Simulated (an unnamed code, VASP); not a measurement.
# Ti3Sb (Pm-3n) in two plane-wave programs

Aim: how closely do two programs agree when they are given the same cell, functional and k mesh? The cell is taken from a series of runs on this material, whose earlier steps may have relaxed, scaled, displaced or heated it; both programs get it as it stands.

Main program and level: unnamed code; plane waves, with VASP 6.6.1 beside it; PBE.

**1. Set-up**

The structure is cubic, space group Pm-3n (No. 223). Conventional cell: a = 5.231 Å, b = 5.231 Å, c = 5.231 Å, α = 90.00°, β = 90.00°, γ = 90.00°. Ti has 2 Ti at 2.62 Å and 4 Sb at 2.92 Å nearest. Nearest to Sb lie 12 Ti at 2.92 Å. Farther neighbours are not listed.

**2. The unnamed code: relaxation of cell and atoms, PBE**

The unnamed code runs on its default PAW (the set named soft_2) files.

The relaxed volume is the usual yardstick between codes: in a stiff, nearly cubic crystal its relative difference is about their pressure difference at one cell divided by the bulk modulus.

File input.yaml:

```yaml
crystal:
  lattice:
    - [5.2309589, 0.0, 0.0]
    - [0.0, 5.2309589, 0.0]
    - [0.0, 0.0, 5.2309589]
  atoms:
    - { symbol: Ti, position: [0.5, 0.25, 0.0], spin: 0.7 }
    - { symbol: Ti, position: [0.5, 0.75, 0.0], spin: 0.7 }
    - { symbol: Ti, position: [0.25, 0.0, 0.5], spin: 0.7 }
    - { symbol: Ti, position: [0.75, 0.0, 0.5], spin: 0.7 }
    - { symbol: Ti, position: [0.0, 0.5, 0.25], spin: 0.7 }
    - { symbol: Ti, position: [0.0, 0.5, 0.75], spin: 0.7 }
    - { symbol: Sb, position: [0.5, 0.5, 0.5] }
    - { symbol: Sb, position: [0.0, 0.0, 0.0] }
magnetization:
  spin_polarized: true
basis:
  ecutwfc: 420
  xc_grid: 2
hamiltonian:
  xc: pbe
kpoints:
  mp_grid: { grid: [8, 8, 8] }
scf:
  occupations: { method: fermi_dirac, width: 0.05 }
  max_iter: 150
output:
  forces: true
  stress: true
relax:
  f_tol: 0.01
  max_steps: 60
  cell: {}
checkpoint:
  write: "../pbe.run"
  compress: false
  write_wavefunctions: false
  write_every: 100000
```

Launch:

```console
$ dft run input.yaml --threads 4 --pin off --max-ram 5652MiB --backend cpu --events-out ev --progress --plain --runs-dir out
```

Numbers of over 12 decimals in the logs are rounded to 6 here.

The log of the run:

```text
Engine: dft, aarch64-unknown-linux-gnu
Pseudopotentials: kind: paw
Pseudopotential: Ti, paw, valence charge 12, recommended cutoff 420 eV (normal), Ti.paw
Pseudopotential: Sb, paw, valence charge 15, recommended cutoff 420 eV (normal), Sb.paw
Functional definition: PBE
  parameter kappa = 0.804
  parameter beta = 0.066725
  exchange = pbe_x(kappa = kappa, mu = beta*pi^2/3)
  correlation = pbe_c(beta = beta)
Crystal: 8 atoms, lattice volume = 143.134 Å³
Basis set: ecut = 420 eV, 2801 PW (Γ), exchange–correlation on 72×72×72 points (8 copies of the dense FFT grid, shifted against one another)
Bands: 64, of which v1, the nominal top of the filled ones, is band 51 counted from 1 (50 counted from 0)
Symmetry: 48 space group operations
Space group: Pm-3n (ITA 223), of the structure as read, at distance tolerance 5.2e-5 Å
Magnetic group: BNS 223.104 (UNI 1606), of the structure as read, at distance tolerance 5.2e-5 Å
k-points: 35 of 512
Non-local potential: Ti, projectors of the file, l = 0: 3, l = 1: 2, l = 2: 3, l = 3: 1
Non-local potential: Sb, projectors of the file, l = 0: 2, l = 1: 2, l = 2: 2, l = 3: 2
PAW form: soft (Blöchl's): semilocal exchange-correlation on the pseudo side does not see the compensation charge
PAW one-centre angular grid: Ti, 590 points (default); XC on 64 Gauss nodes
PAW one-centre angular grid: Sb, 590 points (default); XC on 64 Gauss nodes
Initial density: superposition of atomic densities (chi_scale 0.1, normalization cell, long waves kept (reshape's long-wave potential 0.00 eV rms))
Starting moments: Σ|m| = 4.2 μB on 6 of 8 sites
Initial wavefunctions: pseudopotential atomic-orbital guess
Functional: x = pbe(κ = 0.804, μ = 0.219515), c = pbe(β = 0.066725)
SCF iter   1: F=—  HF=-27969.286077 eV  |F-HF|=—  |Δ(HF+E_count)|=         —  Δρ=2.48e-2 (↑2.48e-2 ↓2.26e-2)  dr2=5.70e0  dr2_m=1.53e-1  M=3.512 μB ∫|m|=3.569 μB  β_m=0.30  ethr=3.10e-3  ⟨swp⟩=6.2  Hψ=17564  notcnv=0
Mixer restart at iter 1: flushing history
preconditioner: auto → Kerker (q_TF=auto, 2.579 Å⁻¹)  [metal: Δε(μ)=0.004 eV  Ē_g=4.801 eV  σ=0.050 eV  W_gap=0.02  n_scr=32 (ndim 8)  ℏωp=18.1 eV  f_vac=0.000  D(μ)=9.96/eV (n_scr^D=92)]
spin=Collinear: Kerker preconditioning applied to the charge; magnetization (m = ρ↑ − ρ↓) channel mixes plain (no charge-response kernel on spin).
SCF iter   2: F=—  HF=-27969.962279 eV  |F-HF|=—  |Δ(HF+E_count)|=   6.76e-1  Δρ=1.96e-2 (↑1.96e-2 ↓1.77e-2)  dr2=3.57e0  dr2_m=8.97e-2  M=3.484 μB ∫|m|=3.538 μB  β_m=0.65  ethr=3.10e-3  ⟨swp⟩=2.0  Hψ=5458  notcnv=0  defer=27
SCF iter   3: F=—  HF=-27969.995804 eV  |F-HF|=—  |Δ(HF+E_count)|=   3.35e-2  Δρ=3.06e-3 (↑2.54e-3 ↓3.06e-3)  dr2=4.24e-2  dr2_m=5.36e-3  M=3.135 μB ∫|m|=3.193 μB  β_m=0.71  ethr=3.10e-3  ⟨swp⟩=3.1  Hψ=7360  notcnv=0  defer=223
SCF iter   4: F=—  HF=-27970.028931 eV  |F-HF|=—  |Δ(HF+E_count)|=         —  Δρ=5.56e-3 (↑5.56e-3 ↓4.39e-3)  dr2=5.44e-3  dr2_m=3.10e-2  M=2.361 μB ∫|m|=2.425 μB  β_m=0.71  ethr=4.16e-5  ⟨swp⟩=2.9  Hψ=7248  notcnv=0  defer=173
Mixer restart at iter 4: flushing history
SCF iter   5: F=—  HF=-27970.055709 eV  |F-HF|=—  |Δ(HF+E_count)|=   2.68e-2  Δρ=4.07e-3 (↑4.07e-3 ↓3.91e-3)  dr2=1.25e-3  dr2_m=2.04e-2  M=1.958 μB ∫|m|=2.014 μB  β_m=0.41  ethr=5.33e-6  ⟨swp⟩=2.0  Hψ=8455  notcnv=0  defer=173
SCF iter   6: F=—  HF=-27970.069439 eV  |F-HF|=—  |Δ(HF+E_count)|=   1.37e-2  Δρ=2.99e-3 (↑2.99e-3 ↓2.61e-3)  dr2=8.25e-4  dr2_m=1.01e-2  M=1.363 μB ∫|m|=1.403 μB  β_m=0.36  ethr=1.22e-6  ⟨swp⟩=3.0  Hψ=8734  notcnv=0  defer=173
SCF iter   7: F=—  HF=-27970.075683 eV  |F-HF|=—  |Δ(HF+E_count)|=   6.24e-3  Δρ=1.72e-3 (↑1.43e-3 ↓1.72e-3)  dr2=3.00e-4  dr2_m=3.17e-3  M=0.768 μB ∫|m|=0.792 μB  β_m=0.79  ethr=8.09e-7  ⟨swp⟩=3.0  Hψ=9348  notcnv=0  defer=173
SCF iter   8: F=—  HF=-27970.079536 eV  |F-HF|=—  |Δ(HF+E_count)|=   3.85e-3  Δρ=3.49e-4 (↑2.03e-4 ↓3.49e-4)  dr2=3.10e-4  dr2_m=2.04e-5  M=0.012 μB ∫|m|=0.020 μB  β_m=0.90  ethr=2.94e-7  ⟨swp⟩=3.0  Hψ=9517  notcnv=0  defer=173
[...]
Crystal: 8 atoms, lattice volume = 142.222 Å³
[...]
preconditioner: auto → Kerker (q_TF=auto, 1.980 Å⁻¹)  [metal: Δε(μ)=0.003 eV  Ē_g=4.512 eV  σ=0.050 eV  W_gap=0.02  n_scr=18 (ndim 8)  ℏωp=18.2 eV  f_vac=0.000  D(μ)=14.63/eV (n_scr^D=178)]
spin=Collinear: Kerker preconditioning applied to the charge; magnetization (m = ρ↑ − ρ↓) channel mixes plain (no charge-response kernel on spin).
[...]
SCF iter   6: F=—  HF=-27970.081946 eV  |F-HF|=—  |Δ(HF+E_count)|=   3.72e-7  Δρ=2.20e-5 (↑1.62e-5 ↓2.20e-5)  dr2=1.49e-7  dr2_m=4.55e-7  M=-0.009 μB ∫|m|=0.010 μB  β_m=0.97  ethr=1.08e-10  ⟨swp⟩=2.5  Hψ=8794  notcnv=0
SCF iter   7: F=—  HF=-27970.081947 eV  |F-HF|=—  |Δ(HF+E_count)|=   7.00e-7  Δρ=3.27e-6 (↑3.27e-6 ↓2.84e-6)  dr2=4.12e-8  dr2_m=1.50e-9  M=-0.001 μB ∫|m|=0.001 μB  β_m=0.97  ethr=1.08e-10  ⟨swp⟩=2.6  Hψ=8843  notcnv=0
SCF iter   8: F=—  HF=-27970.081947 eV  |F-HF|=—  |Δ(HF+E_count)|=   7.93e-9  Δρ=1.20e-6 (↑1.20e-6 ↓8.80e-7)  dr2=1.04e-9  dr2_m=1.14e-9  M=-0.000 μB ∫|m|=0.000 μB  β_m=0.98  ethr=4.04e-11  ⟨swp⟩=2.0  Hψ=6104  notcnv=0
[...]
SCF 3 converged in 10 iterations: F = -27970.081947 eV  dr2 = 1.48e-12
relax step   3: F+E_penalty+E_count = -27970.08194707 eV  Δ(F+E_penalty+E_count) = -2.376e-3 eV  max|allowed force component| = 1.691e-17 eV/Å  Δτ_max = 0.0000 Å  P = -0.012 GPa  Ω = 142.222 Å³  energy of the carried Pulay correction = +1.683e-4 eV  (10 SCF iters, accepted)
Initial wavefunctions: pseudopotential atomic-orbital guess (no wavefunctions were taken with the density)
iter 1 solved again at ethr=1.13e-7 eV; its pass at ethr=3.10e-3 eV (dr2=1.15e-4 eV) is discarded
SCF iter   1: F=—  HF=-27970.081767 eV  |F-HF|=—  |Δ(HF+E_count)|=         —  Δρ=3.53e-6 (↑3.52e-6 ↓3.53e-6)  dr2=9.79e-9  dr2_m=8.55e-13  M=0.000 μB ∫|m|=0.000 μB  β_m=0.65  ethr=1.13e-7  ⟨swp⟩=3.9  Hψ=28892  notcnv=0
eigensolver tolerance schedule: the retry pair's looser diagonalisation over-reported the residual by 11782.12 of it (diagonalisation noise at 0.75 of the residual, at the tolerance the schedule requests for it); recorded, not acted on — ethr = c·dr2/N_el stays at c = 1.0e-1
preconditioner: auto → Kerker (q_TF=auto, 1.981 Å⁻¹)  [metal: Δε(μ)=0.007 eV  Ē_g=4.537 eV  σ=0.050 eV  W_gap=0.04  n_scr=18 (ndim 8)  ℏωp=18.2 eV  f_vac=0.000  D(μ)=14.60/eV (n_scr^D=178)]
spin=Collinear: Kerker preconditioning applied to the charge; magnetization (m = ρ↑ − ρ↓) channel mixes plain (no charge-response kernel on spin).
SCF iter   2: F=—  HF=-27970.081764 eV  |F-HF|=—  |Δ(HF+E_count)|=   2.63e-6  Δρ=1.36e-6 (↑1.36e-6 ↓1.35e-6)  dr2=2.41e-9  dr2_m=6.52e-13  M=0.000 μB ∫|m|=0.000 μB  β_m=0.54  ethr=9.60e-12  ⟨swp⟩=3.2  Hψ=9204  notcnv=0
SCF iter   3: F=—  HF=-27970.081764 eV  |F-HF|=—  |Δ(HF+E_count)|=   1.77e-9  Δρ=6.45e-7 (↑6.45e-7 ↓6.43e-7)  dr2=3.47e-10  dr2_m=3.91e-13  M=0.000 μB ∫|m|=0.000 μB  β_m=0.70  ethr=2.36e-12  ⟨swp⟩=2.0  Hψ=5408  notcnv=0
SCF iter   4: F=-27970.081764 eV  HF=-27970.081764 eV  |F-HF|=1.82e-11  |Δ(HF+E_count)|=  6.88e-10  Δρ=6.84e-8 (↑6.39e-8 ↓6.84e-8)  dr2=2.36e-11  dr2_m=7.09e-14  M=0.000 μB ∫|m|=0.000 μB  ethr=1.00e-12  ⟨swp⟩=3.0  Hψ=15054  notcnv=0
the starting moments were not kept: the SCF closed with an absolute magnetisation of 6.1e-6 μB, where they sum to 4.2 μB in size (6 sites). That is at most 0.1 of that sum. Measured as dr2_m measures the in/out step, that magnetisation stands 1.8e-12 eV from none, at or under the dr2_threshold of 8.0e-11 eV: it is no larger than a step whose dr2_m would equal this threshold.
SCF 4 converged in 4 iterations: F = -27970.081764 eV  dr2 = 2.36e-11
relax step   4: F+E_penalty+E_count = -27970.08176423 eV  Δ(F+E_penalty+E_count) = +1.828e-4 eV  max|allowed force component| = 2.306e-17 eV/Å  Δτ_max = 0.0000 Å  P = -0.011 GPa  Ω = 142.222 Å³  stress off target by 1.06e-2 GPa  SCF on the basis re-selected at this cell (its energy is not comparable with the rows above)  (4 SCF iters)
basis re-selected at this cell: Δ(F+E_penalty+E_count) = +1.828e-4 eV, ΔP = +0.002 GPa vs the last step (what re-selecting the basis moved, of the pressure what is left beyond the Pulay correction that the steps carried, after the strain that the cell walked since its last selection, with what the two solves' SCF thresholds leave and, on support functions, any second-order correction that the steps lacked; it is no m [...]
SCF converged after 4 iterations
Magnetization: 0.0000 μB (51.0000 up, 51.0000 down)
Absolute magnetization: 0.0000 μB (∫|ρ↑−ρ↓|, with the PAW one-centre terms)
Spin contamination: 0.0000 ħ² per cell (⟨S²⟩ above its minimum at these occupations)
Per-site moments (μB) at R_I (Å): [(6.558262197519621e-7, 1.076588), (6.558262197797243e-7, 1.076588), (6.558262199008664e-7, 1.076588), (6.558262198994134e-7, 1.076588), (6.558262199903153e-7, 1.076588), (6.558262200162529e-7, 1.076588), (-2.5648657022716405e-8, 1.203662), (-2.5648657090252075e-8, 1.203662)]
Free energy (F): -27970.081764 eV
Harris-Foulkes:  -27970.081764 eV  (|F-HF|=1.82e-11)
Internal energy: -27969.963859 eV  (E = F + TS)
E sigma→0 (E₀):  -27970.022811 eV
Entropy (-TS):   -0.117906 eV (-14.738 meV/atom)
Fermi energy:    14.491503 eV
--- Per-component energies (eV) ---
  E_band       = -1064.444663
  E_kinetic    = 2060.720196
  E_local      = -7270.664392  (includes V_loc(G=0)·N_el)
  E_nonlocal   = 783.672713
  E_hartree    = 3161.846601
  E_xc         = -866.077470
  E_vxc        = -930.625198  (∫ρ·V_xc dr)
  E_paw        = -15446.498352  (= ΣΔE_a)
  E_vpaw       = -2031.241511  (= ΣTr[D̂ρ^β])
  E_aug_tail   = 0.000689  (compensation charges beyond the density's cutoff)
  E_ewald      = -10392.963844
  E_smearing   = -0.117906  (= −TS)
  E_closure    = -0.000000  (closes the sum)
  Σ components = -27970.081764   (vs F -27970.081764, Δ=0.00e0)
--- Forces (eV/Å), atoms counted from 1 ---
  atom   1  Ti    -0.00000000     0.00000000     0.00000000
  atom   2  Ti     0.00000000    -0.00000000    -0.00000000
  atom   3  Ti     0.00000000     0.00000000     0.00000000
  atom   4  Ti    -0.00000000    -0.00000000    -0.00000000
  atom   5  Ti     0.00000000    -0.00000000    -0.00000000
  atom   6  Ti    -0.00000000     0.00000000     0.00000000
  atom   7  Sb     0.00000000    -0.00000000    -0.00000000
  atom   8  Sb    -0.00000000     0.00000000     0.00000000
  max |Σ_I F_I| component: 1.16e-17 eV/Å
--- Stress (GPa, compression-positive) ---
       -0.010558       0.000000       0.000000
        0.000000      -0.010558       0.000000
        0.000000       0.000000      -0.010558
  P = ⅓ Tr σ = -0.0106 GPa (-0.106 kbar)
--- Relaxed structure (3 steps of the walk, 2 accepted, 1 SCFs on fresh bases) ---
  F+E_penalty+E_count = -27970.08176423 eV   max|allowed force component| = 2.306e-17 eV/Å   (the final SCF, on the basis selected at the relaxed cell)
  cell:  # Å, volume = 142.2218 Å³
    - [5.219819, 0, 0]
    - [0, 5.219819, 0.0]
    - [0, 0.0, 5.219819]
  atoms:
    - { symbol: Ti, position: [0.5, 0.25, 0] }
    - { symbol: Ti, position: [0.5, 0.750000, 0] }
    - { symbol: Ti, position: [0.25, 0, 0.5] }
    - { symbol: Ti, position: [0.750000, 0, 0.5] }
    - { symbol: Ti, position: [0, 0.5, 0.25] }
    - { symbol: Ti, position: [0, 0.5, 0.750000] }
    - { symbol: Sb, position: [0.5, 0.5, 0.5] }
    - { symbol: Sb, position: [0, 0, 0] }
```

Elapsed: 56 s, on 4 threads of Arm Neoverse V1, shared host.

Reading the cycles: dr2 is the Hartree energy of the density residual (eV), the measure of convergence; HF is the Harris–Foulkes estimate of the energy, which meets the free energy F at convergence.

[end of part 1 of 2]

[Lines on the potential files, build, host, timing and source positions are cut from VASP's logs without a mark.]

[Logs are printed without paths, hosts, clocks, repeated set-up lines and the standing remarks that a program may print on its own settings, such as how far it seeks lower states.]

[Hosts, paths, dates, database ids (printed as entryN), source tags and the programs' standing remarks are cut or masked in the printed files.]

[VASP runs that did not converge can be left out without a line of their own.]
